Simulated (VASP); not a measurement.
# ZrSiRu (P1) in VASP: notebook

The runs below take ZrSiRu through single point, with PBE.

Everything below comes from runs of VASP 6.6.1. Logs are shortened: lines on timing, memory, paths and dates and some standing lists are left out, and cuts for length are marked.

### 1 The structure

The typed cell holds 9 atoms: a = 6.634 Å, b = 6.634 Å, c = 3.645 Å, α = 90.00°, β = 90.00°, γ = 60.00°.

### 2 Single point, PBE

Input file INCAR:

```
SYSTEM = ZrSiRu
PREC = Accurate
ENCUT = 520
EDIFF = 1E-6
ISMEAR = 0
SIGMA = 0.1
LREAL = .False.
LASPH = .True.
NELM = 100
ALGO = Fast
ISIF = 2
LWAVE = .False.
LCHARG = .False.
GGA = PE
NBANDS = 55
```

Input file KPOINTS:

```
Automatic mesh
0
Gamma
  3 3 4
  0 0 0
```

Input file POSCAR:

```
ZrSiRu
1.0
    3.3172098900      5.7455760600      0.0000000000
   -3.3172100000      5.7455761300      0.0000000000
    0.0000000000      0.0000000000      3.6445740000
Ru Zr Si
3 3 3
Direct
    0.2588038931      0.7601212566     -0.0252726382
    0.7611340773      0.0093815251      0.0378480448
   -0.0266223001      0.2520848071     -0.0152618660
    0.5903889270      0.4226382977      0.5067887221
    0.4083232535     -0.0188197507      0.5355822107
    0.0045593061      0.5905876249      0.4907975527
   -0.0101799056      0.0119040146      0.4977736767
    0.3413775052      0.3243607841     -0.0040056808
    0.6778350043      0.6818458825      0.0313037957
```

Potentials or basis: VASP PAW PBE potentials, release 64 (Ru_pv, Zr_sv, Si).

Command:

```
$ cat potpaw_PBE.64/Ru_pv/POTCAR potpaw_PBE.64/Zr_sv/POTCAR potpaw_PBE.64/Si/POTCAR > POTCAR
$ mpirun -np 1 vasp_std > vasp.out
```

OUTCAR:

```text
SYSTEM = ZrSiRu
   PREC = Accurate
   ENCUT = 520
   EDIFF = 1E-6
   ISMEAR = 0
   LREAL = .False.
   LASPH = .True.
   NELM = 100
   ISIF = 2
   GGA = PE

 ion  position               nearest neighbor table
   1  0.259  0.760  0.975-   7 2.45   9 2.57   7 2.57   8 2.66   5 2.67   4 2.80   3 2.84   2 2.87
                             4 2.95   5 2.96   6 3.02   6 3.09
   2  0.761  0.009  0.038-   7 2.27   7 2.49   9 2.50   8 2.52   3 2.62   1 2.87   6 2.93   4 2.94
                             5 3.04   5 3.05   4 3.07   6 3.13
   3  0.973  0.252  0.985-   7 2.35   7 2.42   9 2.53   2 2.62   8 2.71   4 2.81   1 2.84   4 2.91
                             6 2.97   6 2.99   5 3.01   5 3.23
   4  0.590  0.423  0.507-   7 2.69   9 2.70   8 2.72   8 2.77   1 2.80   3 2.81   9 2.82   3 2.91
                             2 2.94   1 2.95   2 3.07   5 3.27   6 3.44   6 3.47   5 3.69
   5  0.408  0.981  0.536-   9 2.62   9 2.64   1 2.67   8 2.68   7 2.68   8 2.87   1 2.96   3 3.01
                             2 3.04   2 3.05   3 3.23   4 3.27   6 3.48   6 3.57   4 3.69
   6  0.005  0.591  0.491-   9 2.56   8 2.72   7 2.75   8 2.75   9 2.76   2 2.93   3 2.97   3 2.99
                             1 3.02   1 3.09   2 3.13   4 3.44   4 3.47   5 3.48   5 3.57
   7  0.990  0.012  0.498-   2 2.27   3 2.35   3 2.42   1 2.45   2 2.49   1 2.57   5 2.68   4 2.69
                             6 2.75
   8  0.341  0.324  0.996-   2 2.52   1 2.66   5 2.68   3 2.71   4 2.72   6 2.72   6 2.75   4 2.77
                             5 2.87
   9  0.678  0.682  0.031-   2 2.50   3 2.53   6 2.56   1 2.57   5 2.62   5 2.64   4 2.70   6 2.76
                             4 2.82

  LATTYP: Found a hexagonal cell.
 ALAT       =     6.6344198880
 C/A-ratio  =     0.5493432827

  Lattice vectors:

 A1 = (   3.3172100000,  -5.7455761300,   0.0000000000)
 A2 = (   3.3172098900,   5.7455760600,   0.0000000000)
 A3 = (   0.0000000000,   0.0000000000,   3.6445740000)

Analysis of symmetry for initial positions (statically):
=====================================================================
 Subroutine PRICEL returns:
 Original cell was already a primitive cell.

 Routine SETGRP: Setting up the symmetry group for a
 hexagonal supercell.

 Subroutine GETGRP returns: Found  1 space group operations
 (whereof  1 operations were pure point group operations)
 out of a pool of 24 trial point group operations.

The static configuration has the point symmetry C_1 .

Analysis of symmetry for dynamics (positions and initial velocities):
=====================================================================
 Subroutine PRICEL returns:
 Original cell was already a primitive cell.

 Routine SETGRP: Setting up the symmetry group for a
 hexagonal supercell.

 Subroutine GETGRP returns: Found  1 space group operations
 (whereof  1 operations were pure point group operations)
 out of a pool of 24 trial point group operations.

The dynamic configuration has the point symmetry C_1 .

 Subroutine INISYM returns: Found  1 space group operations
 (whereof  1 operations are pure point group operations),
 and found     1 'primitive' translations

----------------------------------------------------------------------------------------

                                     Primitive cell

  volume of cell :     138.9259

  direct lattice vectors                    reciprocal lattice vectors
     3.317209890  5.745576060  0.000000000     0.150729080  0.087023477  0.000000000
    -3.317210000  5.745576130  0.000000000    -0.150729078  0.087023474  0.000000000
     0.000000000  0.000000000  3.644574000     0.000000000  0.000000000  0.274380490

  length of vectors
     6.634419772  6.634419888  3.644574000     0.174046951  0.174046948  0.274380490

  position of ions in fractional coordinates (direct lattice)
     0.258803893  0.760121257  0.974727362
     0.761134077  0.009381525  0.037848045
     0.973377700  0.252084807  0.984738134
     0.590388927  0.422638298  0.506788722
     0.408323254  0.981180249  0.535582211
     0.004559306  0.590587625  0.490797553
     0.989820094  0.011904015  0.497773677
     0.341377505  0.324360784  0.995994319
     0.677835004  0.681845882  0.031303796

  ion indices of the primitive-cell ions
   primitive index   ion index
                 1           1
                 2           2
                 3           3
                 4           4
                 5           5
                 6           6
                 7           7
                 8           8
                 9           9

----------------------------------------------------------------------------------------

 KPOINTS: Automatic mesh

Automatic generation of k-mesh.
 Grid dimensions read from file:
 generate k-points for:    3    3    4

 Generating k-lattice:

  Cartesian coordinates                     Fractional coordinates (reciprocal lattice)
     0.050243027  0.029007826  0.000000000     0.333333333  0.000000000  0.000000000
    -0.050243026  0.029007825  0.000000000     0.000000000  0.333333333  0.000000000
     0.000000000  0.000000000  0.068595123     0.000000000  0.000000000  0.250000000

  Length of vectors
     0.058015650  0.058015649  0.068595123

  Shift w.r.t. Gamma in fractional coordinates (k-lattice)
     0.000000000  0.000000000  0.000000000

 Subroutine IBZKPT returns following result:
 ===========================================

 Found     19 irreducible k-points:

 Following reciprocal coordinates:
            Coordinates               Weight
  0.000000  0.000000  0.000000      1.000000
  0.333333 -0.000000  0.000000      2.000000
  0.333333  0.333333  0.000000      2.000000
  0.000000  0.333333  0.000000      2.000000
 -0.333333  0.333333  0.000000      2.000000
  0.000000  0.000000  0.250000      2.000000
[... 11 lines left out ...]
  0.000000  0.333333  0.500000      2.000000
 -0.333333  0.333333  0.500000      2.000000
   k-points           NKPTS =     19   k-points in BZ     NKDIM =     19   number of bands    NBANDS=     55
   number of dos      NEDOS =    301   number of ions     NIONS =      9
   total plane-waves  NPLWV =  70000
   dimension x,y,z NGX =    50 NGY =   50 NGZ =   28
   dimension x,y,z NGXF=   100 NGYF=  100 NGZF=   56
   ions per type =               3   3   3
   NGX,Y,Z   is equivalent  to a cutoff of  12.53, 12.53, 12.77 a.u.
   NGXF,Y,Z  is equivalent  to a cutoff of  25.06, 25.06, 25.54 a.u.
 SYSTEM =  ZrSiRu
   PREC   = accura    normal or accurate (medium, high low for compatibility)
   ISTART =      0    job   : 0-new  1-cont  2-samecut
   ICHARG =      2    charge: 1-file 2-atom 10-const
   ISPIN  =      1    spin polarized calculation?
   LNONCOLLINEAR =      F non collinear calculations
   LSORBIT =      F    spin-orbit coupling
   LASPH  =      T    aspherical Exc in radial PAW
   ENCUT  =  520.0 eV  38.22 Ry    6.18 a.u.  12.34 12.34  6.78*2*pi/ulx,y,z
   NELM   =    100;   NELMIN=  2; NELMDL= -5     # of ELM steps
   EDIFF  = 0.1E-05   stopping-criterion for ELM
   LREAL  =      F    real-space projection
   EDIFFG = 0.1E-04   stopping-criterion for IOM
   NSW    =      0    number of steps for IOM
   IBRION =     -1    ionic relax: 0-MD 1-quasi-New 2-CG
   NFREE  =      0    steps in history (QN), initial steepest desc. (CG)
   ISIF   =      2    stress and relaxation
   ISYM   =      2    0-nonsym 1-usesym 2-fastsym
   POTIM  = 0.5000    time-step for ionic-motion
   TEBEG  =    0.0;   TEEND  =   0.0 temperature during run
   PSTRESS=    0.0 pullay stress
   NELECT =      90.0000    total number of electrons
   NUPDOWN=      -1.0000    fix difference up-down
   EMIN   =  10.00;   EMAX   =-10.00  energy-range for DOS
   EFERMI =   0.00;   METHOD = LEGACY
   ISMEAR =     0;   SIGMA  =   0.10  broadening in eV -4-tet -1-fermi 0-gaus
   EFERMI_NEDOS =   21; number of points for ismear=-14 and -15
   IALGO  =     68    algorithm
   IMIX   =      4    mixing-type and parameters
     AMIX     =   0.40;   BMIX     =  1.00
     AMIX_MAG =   1.60;   BMIX_MAG =  1.00
  volume/ion in A,a.u.               =      15.44       104.17
  Fermi-wavevector in a.u.,A,eV,Ry     =   1.416537  2.676867 27.301135  2.006577
  Thomas-Fermi vector in A             =   2.537861
   LORBIT       =      0    0 simple, 1 ext, 2 COOP (PROOUT), +10 PAW based schemes
   GGA     = PE    functional components
   LHFCALC =     F    Hartree Fock is set to
   AEXX    =    0.0000 exact exchange contribution
   IVDW    =     0    specifies the selected vdW correction
   LEPSILON=     F    determine dielectric tensor
   LRPA    =     F    only Hartree local field effects (RPA)
 non-spin polarized calculation
 RMM-DIIS sequential band-by-band and
 Gauss-broadening in eV      SIGMA  =   0.10
  energy-cutoff  :      520.00
  volume of cell :      138.93
 maximum number of plane-waves:      3758
 NGX is ok and might be reduce to    50
   NGX = 25   NGY = 25   NGZ = 13

 number of electron      90.0000005 magnetization

 Free energy of the ion-electron system (eV)
  ---------------------------------------------------
  ext. energy  EPLUGINS =         0.00000000
  ---------------------------------------------------
  free energy    TOTEN  =       -77.10505806 eV

  energy without entropy =      -77.09013367  energy(sigma->0) =      -77.09759586

 E-fermi :  11.4009     XC(G=0): -12.4195

 val. band max:       11.3718935953   @ k =   0.0000   0.0000   0.0000
 cond. band min:      11.4451365868   @ k =   0.3333  -0.0000   0.2500
 fundamental gap:      0.0732429916
 Fermi energy:        11.4009302323

 k-point     1 :       0.0000    0.0000    0.0000
  band No.  band energies     occupation
      1     -37.3561      2.00000
      2     -37.2754      2.00000
      3     -37.2144      2.00000
      4     -31.4770      2.00000
      5     -31.2763      2.00000
      6     -31.2431      2.00000
[... 47 lines left out ...]
     54      14.0523      0.00000
[... 1043 lines left out ...]
     54      14.2322      0.00000
     55      15.0060      0.00000

------------------------ aborting loop because EDIFF is reached ----------------------------------------

  FORCE on cell =-STRESS in cart. coord.  units (eV):
  Direction    XX          YY          ZZ          XY          YZ          ZX
  --------------------------------------------------------------------------------------
  -------------------------------------------------------------------------------------
  Total        9.5110183     10.4651157      8.3154476      0.3995083      1.5348909      1.1221570
  in kB      109.6867811    120.6900059     95.8987410      4.6073701     17.7012852     12.9413895
  external PRESSURE =     108.7585093 kB  Pullay stress =       0.0000000 kB

 VOLUME and BASIS-vectors are now :
 -----------------------------------------------------------------------------
  energy-cutoff  :      520.00
  volume of cell :      138.93
      direct lattice vectors                 reciprocal lattice vectors
     3.317209890  5.745576060  0.000000000     0.150729080  0.087023477  0.000000000
    -3.317210000  5.745576130  0.000000000    -0.150729078  0.087023474  0.000000000
     0.000000000  0.000000000  3.644574000     0.000000000  0.000000000  0.274380490

 POSITION                                       TOTAL-FORCE (eV/Angst)
 -----------------------------------------------------------------------------------
     -1.66297      5.85431      3.55247        -0.773331     -1.205898      0.974903
      2.49372      4.42706      0.13794        -0.022566     -2.050216     -1.482087
      2.39268      7.04099      3.58895         0.941510      2.925581      0.663480
      0.55646      5.82042      1.84703        -0.396731     -0.331667     -0.011942
     -1.90029      7.98350      1.95197        -0.907773      1.662063     -1.045915
     -1.94398      3.41946      1.78875         0.449131      0.208994      0.855267
      3.24395      5.75548      1.81417         0.750136     -0.168127      0.434696
      0.05645      3.82505      3.62997        -0.378952     -0.053112      0.512073
     -0.01330      7.81215      0.11409         0.338576     -0.987616     -0.900474
 -----------------------------------------------------------------------------------
    total drift:                                0.000595     -0.000539      0.000614

  FREE ENERGIE OF THE ION-ELECTRON SYSTEM (eV)
  ---------------------------------------------------
  free  energy   TOTEN  =       -77.1050580560 eV

  energy  without entropy=      -77.0901336728  energy(sigma->0) =      -77.09759586
```

Run time: 4.5 min. Hardware: 1 thread of Intel Xeon Platinum 8259CL at 2.50GHz (Skylake/Cascade Lake), shared host; peak memory 0.32 GiB.

Results:

```
Free energy            : -77.1051 eV
Pressure               : 10.9 GPa
Largest force          : 3.144 eV/Å
Band gap on the k mesh : none (metal or under the smearing width)
```

Forces in eV/Å, atoms in the order of the input:
```
Ru  -0.773 -1.206  0.975
Ru  -0.023 -2.050 -1.482
Ru   0.942  2.926  0.663
Zr  -0.397 -0.332 -0.012
Zr  -0.908  1.662 -1.046
Zr   0.449  0.209  0.855
Si   0.750 -0.168  0.435
Si  -0.379 -0.053  0.512
Si   0.339 -0.988 -0.900
```

Caveat: the k mesh is coarse (spacing up to 0.43 Å⁻¹), so the values aren't converged; forces of over 1 eV/Å show positions far from the minimum, so gaps and moduli don't describe the material at rest.

[end of part 1 of 2]
